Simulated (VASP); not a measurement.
# Si (I4_1/amd) in VASP: notebook

Si is run at these levels: PBE; tasks: single point.

All numbers are computed with VASP 6.6.1; they aren't measurements. Logs are shortened: lines on timing, memory, paths and dates and some standing lists are left out, and cuts for length are marked.

**1. The cell of the first run**

The structure is tetragonal, space group I4_1/amd (No. 141). Conventional cell: a = 3.892 Å, b = 3.892 Å, c = 5.920 Å, α = 90.00°, β = 90.00°, γ = 90.00°. Within 3.2 Å of Si (site symmetry -4m2) lie 4 Si at 2.44 Å.

**2. Single point, PBE (22.42 Å³/atom)**

Contents of INCAR:

```
ALGO = Normal ; EDIFF = 1E-7
ENCUT = 520 ; GGA = PE
ISIF = 2 ; ISMEAR = 0
LASPH = T ; LCHARG = T
LELF = T ; LREAL = F
LVHAR = T ; LWAVE = F
NBANDS = 11 ; NELM = 60
PREC = Accurate ; SIGMA = 0.05
```

Contents of KPOINTS:

```
k-points
0
Gamma
  10 10 10
```

Contents of POSCAR:

```
Si
1.0
    0.0000000000      2.7520460227      2.9598254974
    2.7520460227      0.0000000000      2.9598254974
    2.7520460227      2.7520460227      0.0000000000
Si
2
Direct
    0.5000000000      0.5000000000      0.5000000000
    0.7500000000      0.7500000000      0.7500000000
```

Potentials or basis: VASP PAW PBE potentials, release 64 (Si).

On the command line:

```sh
$ cat potpaw_PBE.64/Si/POTCAR > POTCAR
$ mpirun -np 1 vasp_std > vasp.out
```

OUTCAR:

```text
EDIFF = 1E-7
   ENCUT = 520
   GGA = PE
   ISIF = 2
   ISMEAR = 0
   LASPH = T
   LREAL = F
   NELM = 60
   PREC = Accurate

 ion  position               nearest neighbor table
   1  0.500  0.500  0.500-   2 2.44   2 2.44   2 2.44   2 2.44
   2  0.750  0.750  0.750-   1 2.44   1 2.44   1 2.44   1 2.44

  LATTYP: Found a body centered tetragonal cell.
 ALAT       =     3.8919808096
 C/A-ratio  =     1.5209866863

  Lattice vectors:

 A1 = (  -2.7520460227,   0.0000000000,   2.9598254974)
 A2 = (   2.7520460227,   0.0000000000,   2.9598254974)
 A3 = (   0.0000000000,   2.7520460227,  -2.9598254974)

Analysis of symmetry for initial positions (statically):
=====================================================================
 Subroutine PRICEL returns:
 Original cell was already a primitive cell.

 Routine SETGRP: Setting up the symmetry group for a
 body centered tetragonal supercell.

 Subroutine GETGRP returns: Found 16 space group operations
 (whereof  8 operations were pure point group operations)
 out of a pool of 16 trial point group operations.

The static configuration has the point symmetry D_2d.
 The point group associated with its full space group is D_4h.

Analysis of symmetry for dynamics (positions and initial velocities):
=====================================================================
 Subroutine PRICEL returns:
 Original cell was already a primitive cell.

 Routine SETGRP: Setting up the symmetry group for a
 body centered tetragonal supercell.

 Subroutine GETGRP returns: Found 16 space group operations
 (whereof  8 operations were pure point group operations)
 out of a pool of 16 trial point group operations.

The dynamic configuration has the point symmetry D_2d.
 The point group associated with its full space group is D_4h.

 Subroutine INISYM returns: Found 16 space group operations
 (whereof  8 operations are pure point group operations),
 and found     1 'primitive' translations

----------------------------------------------------------------------------------------

                                     Primitive cell

  volume of cell :      44.8340

  direct lattice vectors                    reciprocal lattice vectors
     0.000000000  2.752046023  2.959825497    -0.181683008  0.181683008  0.168928878
     2.752046023  0.000000000  2.959825497     0.181683008 -0.181683008  0.168928878
     2.752046023  2.752046023  0.000000000     0.181683008  0.181683008 -0.168928878

  length of vectors
     4.041574481  4.041574481  3.891980810     0.307496986  0.307496986  0.307496986

  position of ions in fractional coordinates (direct lattice)
     0.500000000  0.500000000  0.500000000
     0.750000000  0.750000000  0.750000000

  ion indices of the primitive-cell ions
   primitive index   ion index
                 1           1
                 2           2

----------------------------------------------------------------------------------------

 KPOINTS: k-points

Automatic generation of k-mesh.
 Grid dimensions read from file:
 generate k-points for:   10   10   10

 Generating k-lattice:

  Cartesian coordinates                     Fractional coordinates (reciprocal lattice)
    -0.018168301  0.018168301  0.016892888     0.100000000  0.000000000  0.000000000
     0.018168301 -0.018168301  0.016892888     0.000000000  0.100000000  0.000000000
     0.018168301  0.018168301 -0.016892888     0.000000000  0.000000000  0.100000000

  Length of vectors
     0.030749699  0.030749699  0.030749699

  Shift w.r.t. Gamma in fractional coordinates (k-lattice)
     0.000000000  0.000000000  0.000000000

 Subroutine IBZKPT returns following result:
 ===========================================

 Found    102 irreducible k-points:

 Following reciprocal coordinates:
            Coordinates               Weight
  0.000000  0.000000  0.000000      1.000000
  0.100000 -0.000000  0.000000      8.000000
  0.200000 -0.000000  0.000000      8.000000
  0.300000  0.000000  0.000000      8.000000
  0.400000  0.000000  0.000000      8.000000
  0.500000  0.000000  0.000000      4.000000
[... 16 lines left out ...]
  0.300000  0.300000  0.000000      2.000000
  0.400000  0.300000  0.000000      8.000000
 [... further k-points ...]
   k-points           NKPTS =    102   k-points in BZ     NKDIM =    102   number of bands    NBANDS=     11
   number of dos      NEDOS =    301   number of ions     NIONS =      2
   total plane-waves  NPLWV =  27000
   dimension x,y,z NGX =    30 NGY =   30 NGZ =   30
   dimension x,y,z NGXF=    60 NGYF=   60 NGZF=   60
   ions per type =               2
   NGX,Y,Z   is equivalent  to a cutoff of  12.34, 12.34, 12.81 a.u.
   NGXF,Y,Z  is equivalent  to a cutoff of  24.68, 24.68, 25.63 a.u.
 SYSTEM =  unknown system
   PREC   = accura    normal or accurate (medium, high low for compatibility)
   ISTART =      0    job   : 0-new  1-cont  2-samecut
   ICHARG =      2    charge: 1-file 2-atom 10-const
   ISPIN  =      1    spin polarized calculation?
   LNONCOLLINEAR =      F non collinear calculations
   LSORBIT =      F    spin-orbit coupling
   LASPH  =      T    aspherical Exc in radial PAW
   ENCUT  =  520.0 eV  38.22 Ry    6.18 a.u.   7.51  7.51  7.24*2*pi/ulx,y,z
   NELM   =     60;   NELMIN=  2; NELMDL= -5     # of ELM steps
   EDIFF  = 0.1E-06   stopping-criterion for ELM
   LREAL  =      F    real-space projection
   EDIFFG = 0.1E-05   stopping-criterion for IOM
   NSW    =      0    number of steps for IOM
   IBRION =     -1    ionic relax: 0-MD 1-quasi-New 2-CG
   NFREE  =      0    steps in history (QN), initial steepest desc. (CG)
   ISIF   =      2    stress and relaxation
   ISYM   =      2    0-nonsym 1-usesym 2-fastsym
   POTIM  = 0.5000    time-step for ionic-motion
   TEBEG  =    0.0;   TEEND  =   0.0 temperature during run
   PSTRESS=    0.0 pullay stress
   NELECT =       8.0000    total number of electrons
   NUPDOWN=      -1.0000    fix difference up-down
   EMIN   =  10.00;   EMAX   =-10.00  energy-range for DOS
   EFERMI =   0.00;   METHOD = LEGACY
   ISMEAR =     0;   SIGMA  =   0.05  broadening in eV -4-tet -1-fermi 0-gaus
   EFERMI_NEDOS =   21; number of points for ismear=-14 and -15
   IALGO  =     38    algorithm
   IMIX   =      4    mixing-type and parameters
     AMIX     =   0.40;   BMIX     =  1.00
     AMIX_MAG =   1.60;   BMIX_MAG =  1.00
  volume/ion in A,a.u.               =      22.42       151.28
  Fermi-wavevector in a.u.,A,eV,Ry     =   0.921656  1.741678 11.557474  0.849450
  Thomas-Fermi vector in A             =   2.047097
   LORBIT       =      0    0 simple, 1 ext, 2 COOP (PROOUT), +10 PAW based schemes
   GGA     = PE    functional components
   LHFCALC =     F    Hartree Fock is set to
   AEXX    =    0.0000 exact exchange contribution
   IVDW    =     0    specifies the selected vdW correction
   LEPSILON=     F    determine dielectric tensor
   LRPA    =     F    only Hartree local field effects (RPA)
 non-spin polarized calculation
 Gauss-broadening in eV      SIGMA  =   0.05
  energy-cutoff  :      520.00
  volume of cell :       44.83
 maximum number of plane-waves:      1227
   NGX = 15   NGY = 15   NGZ = 15

 number of electron       7.9999999 magnetization

 Free energy of the ion-electron system (eV)
  ---------------------------------------------------
  ext. energy  EPLUGINS =         0.00000000
  ---------------------------------------------------
  free energy    TOTEN  =       -10.71041112 eV

  energy without entropy =      -10.71041112  energy(sigma->0) =      -10.71041112

 E-fermi :   5.1172     XC(G=0):  -8.9782

 val. band max:        4.9265826251   @ k =   0.0000   0.0000   0.0000
 cond. band min:       5.3119641512   @ k =   0.4000   0.0000   0.4000
 fundamental gap:      0.3853815261
 Fermi energy:         5.1172125514

 k-point     1 :       0.0000    0.0000    0.0000
  band No.  band energies     occupation
      1      -6.4699      2.00000
      2       4.3989      2.00000
      3       4.9266      2.00000
      4       4.9266      2.00000
      5       6.7943      0.00000
      6       7.1888      0.00000
      7       7.1888      0.00000
      8       7.4622      0.00000
      9      11.7758      0.00000
     10      12.2794      0.00000
     11      13.0237      0.00000

 k-point     2 :       0.1000   -0.0000    0.0000
  band No.  band energies     occupation
      1      -6.3510      2.00000
      2       3.5464      2.00000
      3       4.4241      2.00000
      4       4.7681      2.00000
      5       6.8764      0.00000
      6       7.4552      0.00000
      7       7.6004      0.00000
      8       8.1767      0.00000
      9      11.5469      0.00000
     10      12.6136      0.00000
     11      12.7745      0.00000

 k-point     3 :       0.2000   -0.0000    0.0000
  band No.  band energies     occupation
      1      -6.0009      2.00000
      2       1.8399      2.00000
      3       4.0040      2.00000
      4       4.4640      2.00000
      5       6.4850      0.00000
      6       7.9878      0.00000
      7       8.0451      0.00000
      8       9.8439      0.00000
      9      11.5127      0.00000
     10      12.1185      0.00000
     11      13.5343      0.00000

 k-point     4 :       0.3000    0.0000    0.0000
  band No.  band energies     occupation
      1      -5.4472      2.00000
      2       0.2107      2.00000
      3       3.6439      2.00000
      4       4.1993      2.00000
      5       6.0981      0.00000
      6       8.1770      0.00000
      7       8.3413      0.00000
      8      11.4315      0.00000
      9      12.2780      0.00000
     10      12.2871      0.00000
     11      13.4091      0.00000
[... 239 lines left out ...]
 k-point    22 :      -0.2000    0.2000    0.0000
  band No.  band energies     occupation
      1      -5.2108      2.00000
      2       0.3084      2.00000
      3       1.8538      2.00000
      4       4.3048      2.00000
      5       7.7187      0.00000
      6       8.4048      0.00000
      7       8.5547      0.00000
      8       9.7989      0.00000
      9      11.1381      0.00000
     10      14.6432      0.00000
     11      15.2713      0.00000

 k-point    23 :       0.3000    0.3000    0.0000
  band No.  band energies     occupation
      1      -5.1714      2.00000
      2       0.0460      2.00000
      3       3.0526      2.00000
      4       3.0526      2.00000
      5       6.1377      0.00000
      6       7.3354      0.00000
      7      10.8723      0.00000
      8      10.8723      0.00000
      9      12.3141      0.00000
     10      14.4869      0.00000
     11      15.9355      0.00000

 k-point    24 :       0.4000    0.3000    0.0000
  band No.  band energies     occupation
      1      -4.6466      2.00000
      2      -0.8075      2.00000
      3       2.4028      2.00000
      4       2.8863      2.00000
      5       6.3201      0.00000
      6       7.3491      0.00000
      7      10.9907      0.00000
      8      11.4225      0.00000
      9      13.9689      0.00000
     10      15.0985      0.00000
     11      15.8555      0.00000

 [... further k-points ...]
[... 5 lines left out ...]
  --------------------------------------------------------------------------------------
  -------------------------------------------------------------------------------------
  Total       -1.1930132     -1.1930132     -3.2881427      0.0000000      0.0000000      0.0000000
  in kB      -42.6332412    -42.6332412   -117.5042966      0.0000000      0.0000000      0.0000000
  external PRESSURE =     -67.5902597 kB  Pullay stress =       0.0000000 kB

 VOLUME and BASIS-vectors are now :
 -----------------------------------------------------------------------------
  energy-cutoff  :      520.00
  volume of cell :       44.83
      direct lattice vectors                 reciprocal lattice vectors
     0.000000000  2.752046023  2.959825497    -0.181683008  0.181683008  0.168928878
     2.752046023  0.000000000  2.959825497     0.181683008 -0.181683008  0.168928878
     2.752046023  2.752046023  0.000000000     0.181683008  0.181683008 -0.168928878

 POSITION                                       TOTAL-FORCE (eV/Angst)
 -----------------------------------------------------------------------------------
      2.75205      2.75205      2.95983         0.000000      0.000000     -0.000000
      4.12807      4.12807      4.43974        -0.000000     -0.000000      0.000000
 -----------------------------------------------------------------------------------
    total drift:                                0.000000     -0.000000     -0.000000

  FREE ENERGIE OF THE ION-ELECTRON SYSTEM (eV)
  ---------------------------------------------------
  free  energy   TOTEN  =       -10.7104111226 eV

  energy  without entropy=      -10.7104111225  energy(sigma->0) =      -10.71041112
```

Run time: 80 s. Hardware: 1 thread of Intel Xeon 8259CL, shared host; peak memory 0.18 GiB.

What came out:

| Quantity | Value |
| --- | --- |
| Free energy | -10.7104 eV |
| Pressure | -6.8 GPa |
| Band gap on the k mesh | 0.39 eV (least direct gap 1.77 eV) |

Caveat: the cell stands under tension.

**3. Single point, PBE (22.42 Å³/atom)**

Contents of INCAR:

```
SYSTEM = Si
PREC     = Accurate       ! precision mode
ENCUT    = 520            ! plane-wave cutoff, eV
EDIFF    = 1E-7           ! SCF threshold, eV
ISMEAR   = 0              ! smearing method
SIGMA    = 0.05           ! smearing width, eV
LREAL    = .False.        ! projectors in reciprocal space
LASPH    = .True.         ! aspherical terms in the spheres
NELM     = 100            ! most SCF steps
ALGO     = Normal         ! electronic algorithm
ISIF     = 2              ! what is computed and relaxed
LWAVE    = .False.        ! write WAVECAR
LCHARG   = .True.         ! write CHGCAR
GGA      = PE             ! functional
LELF     = .True.         ! ELF
LVHAR    = .True.       
NBANDS   = 11             ! bands
```

Contents of KPOINTS:

```
regular mesh
0
Gamma
  10 10 10
  0 0 0
```

Contents of POSCAR:

```
Si
1.0
    0.0000000000      2.8888787655      2.6860794762
    2.8888787655      0.0000000000      2.6860794762
    2.8888787655      2.8888787655      0.0000000000
Si
2
Direct
    0.5000000000      0.5000000000      0.5000000000
    0.7500000000      0.7500000000      0.7500000000
```

Potentials or basis: VASP PAW PBE potentials, release 64 (Si).

On the command line:

```sh
$ cat potpaw_PBE.64/Si/POTCAR > POTCAR
$ mpirun -np 1 vasp_std > vasp.out
```

Run time: 90 s. Hardware: 1 thread of Intel Xeon 8259CL, shared host; peak memory 0.18 GiB.

Results (log left out):

```yaml
Free_energy: -10.7168 eV
Pressure: -6.8 GPa
Band_gap_on_the_k_mesh: 0.05 eV (least direct gap 1.76 eV)
```

Stress tensor (GPa, compression positive):
```
-8.80  0.00  0.00
 0.00 -8.80  0.00
 0.00  0.00 -2.75
```

Levels at points of the mesh, in eV from the valence-band top:
```
           k point  band 1  band 2  band 3  band 4  band 5  band 6  band 7  band 8  band 9
(0.00, 0.00, 0.00)  -11.52   -0.45   -0.45    0.00    1.76    2.04    2.33    2.33    6.77
(0.50, 0.00, 0.00)   -9.45   -6.78   -1.69   -1.11    0.72    2.84    3.44    7.31    9.43
(0.50, 0.50, 0.00)   -7.53   -7.53   -3.18   -3.18    0.26    0.26    8.82    8.82   10.45
(0.50, 0.00, 0.50)   -7.89   -7.89   -2.68   -2.68    0.80    0.80    8.49    8.49   10.59
```

Caveat: the cell stands under tension.

**4. Single point, PBE (22.91 Å³/atom)**

This run uses another cell than the first one, of 22.91 Å³/atom.

Contents of INCAR:

```
PREC = Accurate ; ENCUT = 520
EDIFF = 1E-6 ; ISMEAR = 0
SIGMA = 0.05 ; LREAL = F
LASPH = T ; NELM = 100
ALGO = Normal ; ISIF = 2
LWAVE = F ; LCHARG = F
GGA = PE ; NBANDS = 11
```

Contents of KPOINTS:

```
regular mesh
0
Gamma
  10 10 10
```

Contents of POSCAR:

```
Si
1.0
    0.0000000000      2.9452567530      2.6407172047
    2.9452567530      0.0000000000      2.6407172047
    2.9452567530      2.9452567530      0.0000000000
Si
2
Direct
    0.5000000000      0.5000000000      0.5000000000
    0.7500000000      0.7500000000      0.7500000000
```

On the command line:

```sh
$ cat potpaw_PBE.64/Si/POTCAR > POTCAR
$ mpirun -np 1 vasp_std > vasp.out
```

Wall time 89 s (1 thread of Intel Xeon 8259CL, shared host); peak memory 0.19 GiB.

Results (log left out):

| Item | Value |
| --- | --- |
| Free energy | -10.6217 eV |
| Pressure | -8.0 GPa |
| Band gap on the k mesh | zero (bands 4 and 5 overlap by 0.24 eV) |

Stress tensor (GPa, compression positive):
```
-10.85   0.00   0.00
  0.00 -10.85   0.00
  0.00   0.00  -2.44
```

Levels at points of the mesh, in eV from the Fermi level:
```
           k point  band 1  band 2  band 3  band 4  band 5  band 6  band 7  band 8  band 9
(0.00, 0.00, 0.00)  -11.28   -0.40   -0.40    0.24    1.58    2.06    2.50    2.50    6.60
(0.50, 0.00, 0.00)   -9.25   -6.58   -1.68   -0.86    0.64    2.85    3.77    7.44    9.14
(0.50, 0.50, 0.00)   -7.26   -7.26   -3.16   -3.16    0.25    0.25    8.73    8.73   10.53
(0.50, 0.00, 0.50)   -7.77   -7.77   -2.43   -2.43    1.03    1.03    8.12    8.12   10.16
```

Caveat: the cell stands under tension; semilocal functionals underestimate gaps, so a narrow gap can read as zero.

[end of part 1 of 2]
